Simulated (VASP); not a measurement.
# TeRh: accuracy against cost in the plane-wave cutoff and PAW data sets, part 2 of 2

Aim: find what the plane-wave cutoff and PAW data sets change for TeRh, and what they cost. The atoms are off their equilibrium sites, so that forces can be compared too. The series runs use LDA. The atoms of the start are displaced at random from the sites of a P6_3/mmc cell.

VASP 6.6.1, plane waves and PAW; the level of theory is named at each step.

Still holding for the runs below: This run has no spin polarisation, although Rh can carry a moment. The k-mesh is coarse for a metal.

So far. Step 6 (Plane-wave cutoff: ENCUT = 280): Against the run before the energy moves by -9.29 meV an atom and the pressure by +2.93 GPa, after 14 cycles in 21 s.

**7. Plane-wave cutoff: ENCUT = 320**

Level of this step: LDA, no spin polarisation; plane waves and PAW (Te, Rh_pv) (VASP).

The input, INCAR:

```
SYSTEM = TeRh
PREC = Accurate
ENCUT = 320
EDIFF = 1E-06
NELM = 100
ISMEAR = -1
SIGMA = 0.05
LREAL = .FALSE.
ALGO = Normal
GGA = CA
NBANDS = 27
LASPH = .TRUE.
LORBIT = 11
LWAVE = .FALSE.
LCHARG = .FALSE.
KPAR = 4
ISIF = 2
```

The input, POSCAR:

```
TeRh
1.0
    3.9900000000      0.0000000000      0.0000000000
   -1.9950000000      3.4554413611      0.0000000000
    0.0000000000      0.0000000000      5.6600000000
Te Rh
2 2
Direct
    0.3397600000      0.6655270000      0.2490120000
    0.6620860000      0.3246780000      0.7540890000
    0.0018190000      0.0002430000     -0.0048930000
   -0.0073410000     -0.0152470000      0.4977690000
```

The input, KPOINTS:

```
Automatic mesh
0
Gamma
7 7 4
0 0 0
```

The projector-augmented-wave data sets are Te and Rh_pv (PBE family, release 64).

Started as:

```sh
$ mpirun -np 4 vasp_std
```

What it wrote:

```text
[... set-up lines as in an earlier step ...]
 entering main loop
       N       E                     dE             d eps       ncg     rms          rms(c)
DAV:   1     0.269712754385E+03    0.26971E+03   -0.18514E+04  6202   0.104E+03
DAV:   2    -0.169755588003E+02   -0.28669E+03   -0.28080E+03  6246   0.329E+02
DAV:   3    -0.266937285966E+02   -0.97182E+01   -0.95590E+01  6147   0.616E+01
DAV:   4    -0.268394514311E+02   -0.14572E+00   -0.14538E+00  6065   0.736E+00
[...]
DAV:  12    -0.263927222720E+02    0.33462E-04   -0.18340E-04  5936   0.105E-01    0.646E-02
DAV:  13    -0.263927182990E+02    0.39731E-05   -0.24259E-05  5814   0.336E-02    0.189E-02
DAV:  14    -0.263927183270E+02   -0.28018E-07   -0.15641E-06  3340   0.112E-02
   1 F= -.26392718E+02 E0= -.26383484E+02  d E =-.184695E-01
```

Run time: 26 s. Hardware: 4 MPI ranks of AMD EPYC 7R43, shared host; peak memory 0.67 GiB; 1.7 min of CPU time.

OUTCAR, selected parts (step 7):

```text
  Total       -0.9952126     -1.3486941     -1.8907873      0.1887836     -0.0108987      0.0181863
  in kB      -20.4330694    -27.6905254    -38.8204362      3.8759841     -0.2237661      0.3733888
  external PRESSURE =     -28.9813437 kB  Pullay stress =       0.0000000 kB

 POSITION                                       TOTAL-FORCE (eV/Angst)
 -----------------------------------------------------------------------------------
      0.02792      2.29969      1.40941        -0.185260     -0.165693      0.061292
      1.99399      1.12191      4.26814         0.094074      0.097896     -0.278276
      0.00677      0.00084      5.63231         0.025853     -0.034752      0.195653
      1.99613      3.40276      2.81737         0.065332      0.102549      0.021332
 -----------------------------------------------------------------------------------
    total drift:                               -0.000206     -0.000065     -0.000216

  FREE ENERGIE OF THE ION-ELECTRON SYSTEM (eV)
  ---------------------------------------------------
  free  energy   TOTEN  =       -26.3927183270 eV

  energy  without entropy=      -26.3742488393  energy(sigma->0) =      -26.38348358

[... 1 part as in an earlier step ...]

[... 2 further parts left out ...]
[key lines of the parts left out:]
E-fermi :  10.3162
```

Against the run before the energy moves by +0.93 meV an atom and the pressure by -0.31 GPa, after 14 cycles in 26 s.

**8. Plane-wave cutoff: ENCUT = 400**

INCAR: that of step 7 with these lines changed.

```diff
@@ -2,3 +2,3 @@
 PREC = Accurate
-ENCUT = 320
+ENCUT = 400
 EDIFF = 1E-06
```

POSCAR is that of step 7.

KPOINTS is that of step 7.

Started as:

```sh
$ mpirun -np 4 vasp_std
```

What it wrote:

```text
[... set-up lines as in an earlier step ...]
 entering main loop
       N       E                     dE             d eps       ncg     rms          rms(c)
DAV:   1     0.314942859538E+03    0.31494E+03   -0.20660E+04  6162   0.123E+03
DAV:   2    -0.145247000225E+02   -0.32947E+03   -0.32283E+03  6081   0.363E+02
DAV:   3    -0.266212981682E+02   -0.12097E+02   -0.11858E+02  6194   0.687E+01
DAV:   4    -0.268211109192E+02   -0.19981E+00   -0.19908E+00  5934   0.869E+00
[...]
DAV:  12    -0.263673077882E+02    0.34971E-04   -0.19194E-04  5932   0.109E-01    0.636E-02
DAV:  13    -0.263673042538E+02    0.35345E-05   -0.23615E-05  5829   0.333E-02    0.177E-02
DAV:  14    -0.263673042821E+02   -0.28392E-07   -0.15438E-06  3272   0.114E-02
   1 F= -.26367304E+02 E0= -.26358050E+02  d E =-.185079E-01
```

Elapsed: 38 s, on 4 MPI ranks; peak memory 0.84 GiB.

From OUTCAR (step 8):

```text
  Total       -0.9813585     -1.3360801     -1.8613429      0.1892438     -0.0108818      0.0183442
  in kB      -20.1486249    -27.4315430    -38.2159027      3.8854334     -0.2234186      0.3766315
  external PRESSURE =     -28.5986902 kB  Pullay stress =       0.0000000 kB

 POSITION                                       TOTAL-FORCE (eV/Angst)
 -----------------------------------------------------------------------------------
      0.02792      2.29969      1.40941        -0.185548     -0.165841      0.061217
      1.99399      1.12191      4.26814         0.094075      0.098024     -0.278669
      0.00677      0.00084      5.63231         0.026059     -0.035034      0.196345
      1.99613      3.40276      2.81737         0.065413      0.102851      0.021107
 -----------------------------------------------------------------------------------
    total drift:                                0.000060      0.000118     -0.000243

  FREE ENERGIE OF THE ION-ELECTRON SYSTEM (eV)
  ---------------------------------------------------
  free  energy   TOTEN  =       -26.3673042821 eV

  energy  without entropy=      -26.3487963369  energy(sigma->0) =      -26.35805031

[... 1 part as in an earlier step ...]

[... 2 further parts left out ...]
[key lines of the parts left out:]
E-fermi :  10.3127
```

Against the run before the energy moves by +6.36 meV an atom and the pressure by +0.04 GPa, after 14 cycles in 38 s.

**9. Plane-wave cutoff: ENCUT = 490**

INCAR: that of step 8 with these lines changed.

```diff
@@ -2,3 +2,3 @@
 PREC = Accurate
-ENCUT = 400
+ENCUT = 490
 EDIFF = 1E-06
```

POSCAR is that of step 8.

KPOINTS is that of step 8.

Started as:

```sh
$ mpirun -np 4 vasp_std
```

What it wrote:

```text
[... set-up lines as in an earlier step ...]
 entering main loop
       N       E                     dE             d eps       ncg     rms          rms(c)
DAV:   1     0.355139282002E+03    0.35514E+03   -0.22820E+04  6026   0.144E+03
DAV:   2    -0.124849924530E+02   -0.36762E+03   -0.36032E+03  5999   0.395E+02
DAV:   3    -0.265851604526E+02   -0.14100E+02   -0.13769E+02  6301   0.755E+01
DAV:   4    -0.268195305203E+02   -0.23437E+00   -0.23381E+00  5906   0.938E+00
[...]
DAV:  12    -0.263654359114E+02    0.34647E-04   -0.19447E-04  5939   0.114E-01    0.653E-02
DAV:  13    -0.263654320966E+02    0.38149E-05   -0.24602E-05  5829   0.348E-02    0.192E-02
DAV:  14    -0.263654321313E+02   -0.34758E-07   -0.15976E-06  3340   0.115E-02
   1 F= -.26365432E+02 E0= -.26356176E+02  d E =-.185122E-01
```

Elapsed: 45 s, on 4 MPI ranks; peak memory 0.98 GiB.

OUTCAR, selected parts (step 9):

```text
  Total       -0.8015974     -1.1566675     -1.6768758      0.1894298     -0.0109107      0.0183749
  in kB      -16.4578852    -23.7479573    -34.4285416      3.8892515     -0.2240111      0.3772616
  external PRESSURE =     -24.8781280 kB  Pullay stress =       0.0000000 kB

 POSITION                                       TOTAL-FORCE (eV/Angst)
 -----------------------------------------------------------------------------------
      0.02792      2.29969      1.40941        -0.185438     -0.165764      0.061105
      1.99399      1.12191      4.26814         0.094085      0.098029     -0.278723
      0.00677      0.00084      5.63231         0.025916     -0.034986      0.196490
      1.99613      3.40276      2.81737         0.065436      0.102720      0.021127
 -----------------------------------------------------------------------------------
    total drift:                               -0.000016      0.000019      0.000305

  FREE ENERGIE OF THE ION-ELECTRON SYSTEM (eV)
  ---------------------------------------------------
  free  energy   TOTEN  =       -26.3654321313 eV

  energy  without entropy=      -26.3469199105  energy(sigma->0) =      -26.35617602

[... 1 part as in an earlier step ...]

[... 2 further parts left out ...]
[key lines of the parts left out:]
E-fermi :  10.3122
```

Against the run before the energy moves by +0.47 meV an atom and the pressure by +0.37 GPa, after 14 cycles in 45 s.

**10. The plane-wave cutoff series as a table**

This step: convergence of LDA results with the cutoff; plane waves and PAW (VASP 6.6.1).

This step runs nothing: it gathers the runs above.

Differences are taken from the run with ENCUT = 490. Results of the series, by row:

| setting | status | energy less the reference (meV/atom) | pressure (GPa) | largest force difference (meV/Å) | SCF cycles | wall time (s) |
| --- | --- | --- | --- | --- | --- | --- |
| ENCUT = 150 | converged | 2757 | -311.9 | 32.52 | 14 | 10.4 |
| ENCUT = 190 | converged | 265.9 | -70.67 | 36.06 | 14 | 14.6 |
| ENCUT = 220 | converged | 61.33 | -20.17 | 9.322 | 14 | 15 |
| ENCUT = 250 | converged | 1.534 | -5.511 | 1.542 | 14 | 21 |
| ENCUT = 280 | converged | -7.755 | -2.586 | 0.679 | 14 | 21 |
| ENCUT = 320 | converged | -6.827 | -2.898 | 0.837 | 14 | 26 |
| ENCUT = 400 | converged | -0.4686 | -2.86 | 0.145 | 14 | 38 |
| ENCUT = 490 | converged | 0 | -2.488 | 0 | 14 | 45 |

**11. PAW data sets: minimal 64: Te Rh**

This step: LDA, no spin polarisation; plane waves and PAW (Te, Rh) (VASP 6.6.1).

Data sets differ in which electrons are valence and how hard the partial waves are.

INCAR: that of step 9 with these lines changed.

```diff
@@ -2,3 +2,3 @@
 PREC = Accurate
-ENCUT = 490
+ENCUT = 400
 EDIFF = 1E-06
@@ -10,3 +10,3 @@
 GGA = CA
-NBANDS = 27
+NBANDS = 21
 LASPH = .TRUE.
```

POSCAR is that of step 9.

KPOINTS is that of step 9.

PAW data sets: Te and Rh (PBE family, release 64).

Started as:

```sh
$ mpirun -np 4 vasp_std
```

What it wrote:

```text
[... set-up lines as in an earlier step ...]
 entering main loop
       N       E                     dE             d eps       ncg     rms          rms(c)
DAV:   1     0.132364376258E+03    0.13236E+03   -0.10992E+04  4158   0.102E+03
DAV:   2    -0.205104507823E+02   -0.15287E+03   -0.14559E+03  4682   0.228E+02
DAV:   3    -0.267318424560E+02   -0.62214E+01   -0.60873E+01  4900   0.462E+01
DAV:   4    -0.268303108939E+02   -0.98468E-01   -0.98389E-01  4960   0.629E+00
DAV:   5    -0.268324648682E+02   -0.21540E-02   -0.21537E-02  4990   0.890E-01    0.158E+01
DAV:   6    -0.264895097012E+02    0.34296E+00   -0.50974E-01  4573   0.597E+00    0.837E+00
DAV:   7    -0.264115685253E+02    0.77941E-01   -0.47121E-01  4409   0.454E+00    0.286E+00
DAV:   8    -0.263579525883E+02    0.53616E-01   -0.23978E-01  4368   0.453E+00    0.112E+00
DAV:   9    -0.263559459847E+02    0.20066E-02   -0.11889E-02  4838   0.101E+00    0.867E-01
DAV:  10    -0.263554115588E+02    0.53443E-03   -0.10008E-03  4682   0.253E-01    0.544E-01
DAV:  11    -0.263546138044E+02    0.79775E-03   -0.28955E-03  4812   0.513E-01    0.101E-01
DAV:  12    -0.263546045181E+02    0.92863E-05   -0.13041E-04  4673   0.984E-02    0.546E-02
DAV:  13    -0.263546025122E+02    0.20058E-05   -0.12232E-05  4946   0.252E-02    0.147E-02
DAV:  14    -0.263546024636E+02    0.48590E-07   -0.10996E-06  2689   0.883E-03
   1 F= -.26354602E+02 E0= -.26345354E+02  d E =-.184966E-01
```

Elapsed: 35 s, on 4 MPI ranks; peak memory 0.79 GiB.

From OUTCAR (step 11):

```text
   k-points           NKPTS =     99   k-points in BZ     NKDIM =     99   number of bands    NBANDS=     21

   ENCUT  =  400.0 eV  29.40 Ry    5.42 a.u.   6.51  6.51  9.23*2*pi/ulx,y,z

   NELECT =      30.0000    total number of electrons

 E-fermi :  10.2686

 k-point     1 :       0.0000    0.0000    0.0000
  band No.  band energies     occupation
    ...
     10       7.5658      2.00000
     11       8.8484      2.00000
     12       8.9026      2.00000
     13       9.2442      2.00000
     14       9.3186      2.00000
     15      10.6277      0.00152
     16      11.1719      0.00000
     17      12.7389      0.00000
     18      13.2780      0.00000
     19      13.3803      0.00000
    ...

  Total       -0.6858706     -1.0459825     -1.5815412      0.1923196     -0.0109580      0.0184037
  in kB      -14.0818570    -21.4754444    -32.4711925      3.9485837     -0.2249835      0.3778538
  external PRESSURE =     -22.6761646 kB  Pullay stress =       0.0000000 kB

 POSITION                                       TOTAL-FORCE (eV/Angst)
 -----------------------------------------------------------------------------------
      0.02792      2.29969      1.40941        -0.186933     -0.167030      0.060581
      1.99399      1.12191      4.26814         0.094681      0.098646     -0.280570
      0.00677      0.00084      5.63231         0.026342     -0.035190      0.198204
      1.99613      3.40276      2.81737         0.065911      0.103574      0.021786
 -----------------------------------------------------------------------------------
    total drift:                               -0.000010      0.000053     -0.000070

  FREE ENERGIE OF THE ION-ELECTRON SYSTEM (eV)
  ---------------------------------------------------
  free  energy   TOTEN  =       -26.3546024636 eV

  energy  without entropy=      -26.3361059048  energy(sigma->0) =      -26.34535418

[... 5 parts as in an earlier step ...]

[... 10 further parts left out ...]
```

This step gave:

```yaml
electrons: 30
bands: 21
free_energy_toten: -26.35 eV
energy_at_zero_smearing: -26.35 eV
fermi_energy: 10.27 eV
pressure: -2.268 GPa
```

The series starts at -6.5863 eV an atom and -2.27 GPa, after 14 cycles in 35 s.

**12. PAW data sets: recommended 64: Te Rh pv**

This step: LDA, no spin polarisation; plane waves and PAW (Te, Rh_pv) (VASP 6.6.1).

INCAR: that of step 11 with these lines changed.

```diff
@@ -10,3 +10,3 @@
 GGA = CA
-NBANDS = 21
+NBANDS = 27
 LASPH = .TRUE.
```

POSCAR is that of step 11.

KPOINTS is that of step 11.

Potentials, in the order of the species: Te and Rh_pv (PBE family, release 64).

Started as:

```sh
$ mpirun -np 4 vasp_std
```

What it wrote:

```text
[... set-up lines as in an earlier step ...]
 entering main loop
       N       E                     dE             d eps       ncg     rms          rms(c)
[... 14 cycles as in an earlier step ...]
   1 F= -.26367304E+02 E0= -.26358050E+02  d E =-.185079E-01
```

Run time: 38 s. Hardware: 4 MPI ranks; peak memory 0.78 GiB.

Parts of OUTCAR (step 12):

```text
[... 6 parts as in an earlier step ...]

[... 1 further part left out ...]
[key lines of the parts left out:]
E-fermi :  10.3127
```

With 42 valence electrons the pressure is -2.86 GPa, -0.59 GPa from the first of the series, after 14 cycles in 38 s.

**13. PAW data sets: recommended 54: Te Rh pv**

INCAR is that of step 12.

POSCAR is that of step 12.

KPOINTS is that of step 12.

PAW data sets: Te and Rh_pv (PBE family, release 54).

Started as:

```sh
$ mpirun -np 4 vasp_std
```

What it wrote:

```text
[... set-up lines as in an earlier step ...]
 entering main loop
       N       E                     dE             d eps       ncg     rms          rms(c)
[... 14 cycles as in an earlier step ...]
   1 F= -.26367304E+02 E0= -.26358050E+02  d E =-.185079E-01
```

It took 44 s on 4 MPI ranks; peak memory 0.81 GiB.

OUTCAR, selected parts (step 13):

```text
[... 6 parts as in an earlier step ...]

[... 1 further part left out ...]
[key lines of the parts left out:]
E-fermi :  10.3127
```

With 42 valence electrons the pressure is -2.86 GPa, -0.59 GPa from the first of the series, after 14 cycles in 44 s.

**14. PAW data sets: GW 64: Te GW Rh sv GW**

This step: LDA, no spin polarisation; plane waves and PAW (Te_GW, Rh_sv_GW) (VASP 6.6.1).

INCAR: that of step 13 with these lines changed.

```diff
@@ -2,3 +2,3 @@
 PREC = Accurate
-ENCUT = 400
+ENCUT = 460
 EDIFF = 1E-06
@@ -10,3 +10,3 @@
 GGA = CA
-NBANDS = 27
+NBANDS = 29
 LASPH = .TRUE.
```

POSCAR is that of step 13.

KPOINTS is that of step 13.

Potentials, in the order of the species: Te_GW and Rh_sv_GW (PBE family, release 64).

Started as:

```sh
$ mpirun -np 4 vasp_std
```

What it wrote:

```text
[... set-up lines as in an earlier step ...]
 entering main loop
       N       E                     dE             d eps       ncg     rms          rms(c)
DAV:   1     0.537010974708E+03    0.53701E+03   -0.24083E+04  6622   0.153E+03
DAV:   2     0.228968116667E+02   -0.51411E+03   -0.48987E+03  7705   0.783E+02
DAV:   3    -0.258230312567E+02   -0.48720E+02   -0.46223E+02  9668   0.198E+02
DAV:   4    -0.279090660519E+02   -0.20860E+01   -0.19458E+01  9444   0.402E+01
[...]
DAV:  12    -0.248089265733E+02   -0.19798E-04   -0.25123E-04  8701   0.192E-01    0.844E-02
DAV:  13    -0.248089126413E+02    0.13932E-04   -0.43705E-05  9796   0.627E-02    0.368E-02
DAV:  14    -0.248089125118E+02    0.12952E-06   -0.53132E-06  6469   0.248E-02
   1 F= -.24808913E+02 E0= -.24799664E+02  d E =-.184975E-01
```

The job ended after 60 s (4 MPI ranks; peak memory 1.1 GiB; 3.9 min of CPU time).

From OUTCAR (step 14):

```text
  Total       -1.3865797     -1.7368409     -2.2465599      0.1871826     -0.0108276      0.0183311
  in kB      -28.4683672    -35.6597059    -46.1249306      3.8431140     -0.2223044      0.3763623
  external PRESSURE =     -36.7510013 kB  Pullay stress =       0.0000000 kB

 POSITION                                       TOTAL-FORCE (eV/Angst)
 -----------------------------------------------------------------------------------
      0.02792      2.29969      1.40941        -0.184039     -0.164379      0.061152
      1.99399      1.12191      4.26814         0.093950      0.098016     -0.276087
      0.00677      0.00084      5.63231         0.025947     -0.033758      0.194479
      1.99613      3.40276      2.81737         0.064142      0.100120      0.020456
 -----------------------------------------------------------------------------------
    total drift:                                0.000257     -0.000057     -0.001501

  FREE ENERGIE OF THE ION-ELECTRON SYSTEM (eV)
  ---------------------------------------------------
  free  energy   TOTEN  =       -24.8089125118 eV

  energy  without entropy=      -24.7904150006  energy(sigma->0) =      -24.79966376

[... 3 further parts left out ...]
[key lines of the parts left out:]
E-fermi :   9.9575
```

With 46 valence electrons the pressure is -3.68 GPa, -1.41 GPa from the first of the series, after 14 cycles in 60 s.

**15. The PAW data sets series as a table**

This step: convergence of LDA results with the datasets; plane waves and PAW (VASP 6.6.1).

No new run; the numbers come from the runs before.

Differences are taken from the run with recommended 64: Te Rh_pv. Results of the series, by row:

| setting | status | pressure (GPa) | largest force difference (meV/Å) | SCF cycles | wall time (s) |
| --- | --- | --- | --- | --- | --- |
| minimal 64: Te Rh, 400 eV | converged | -2.268 | 1.901 | 14 | 35 |
| recommended 64: Te Rh_pv, 400 eV | converged | -2.86 | 0 | 14 | 38 |
| recommended 54: Te Rh_pv, 400 eV | converged | -2.86 | 0 | 14 | 44 |
| gw 64: Te_GW Rh_sv_GW, 460 eV | converged | -3.675 | 2.731 | 14 | 60 |

**16. What came out**

| Item | Value |
| --- | --- |
| plane-wave cutoff from which the energy stays within 10 meV/atom of the reference | ENCUT = 250 |
| plane-wave cutoff from which the energy stays within 1 meV/atom of the reference | ENCUT = 400 |
| plane-wave cutoff from which the pressure stays within 0.2 GPa of the reference | none before the reference itself |
| spread of the pressure over the plane-wave cutoff | 309 GPa |
| spread of the energy over the plane-wave cutoff | 2765 meV/atom |
| spread of the pressure over the PAW data sets | 1.41 GPa |

**Reading.** From ENCUT = 400 on, the energy stays within 1 meV an atom of the reference, at 84 % of its time. The pressure doesn't settle within 0.2 GPa before the reference. These cutoffs are 0.6 to 2 times the default of the data sets, about 250 eV; at the default the run is off by +1.5 meV an atom, -3.02 GPa, 1.5 meV/Å in forces, and at 1.3 times by -6.8 meV an atom, -0.41 GPa, 0.8 meV/Å in forces. Energy differences between like cells converge faster than these totals. The choice of data set moves the pressure between -3.68 GPa (gw 64: Te_GW Rh_sv_GW) and -2.27 GPa (minimal 64: Te Rh); the cutoffs differ too (400 and 460 eV). Differences are taken from the run with ENCUT = 490, which is itself not the exact limit. Data sets differ in their zero of energy, so energies are not compared. The runs at ENCUT = 150; ENCUT = 190; ENCUT = 220; ENCUT = 250 are over 30 meV an atom or 2 GPa off and describe the material poorly.

[Lines on the potential files, build, host, timing and source positions are cut from VASP's logs without a mark.]

[Logs are printed without paths, hosts, clocks, repeated set-up lines and the standing remarks that a program may print on its own settings, such as how far it seeks lower states.]

[Hosts, paths, dates, database ids (printed as entryN), source tags and the programs' standing remarks are cut or masked in the printed files.]

[A measured line is paired with the nearest computed mode of its activity, which favours agreement.]

[In band tables of VASP the shares of atoms and orbitals are scaled to a sum of 1 inside the atoms' spheres.]
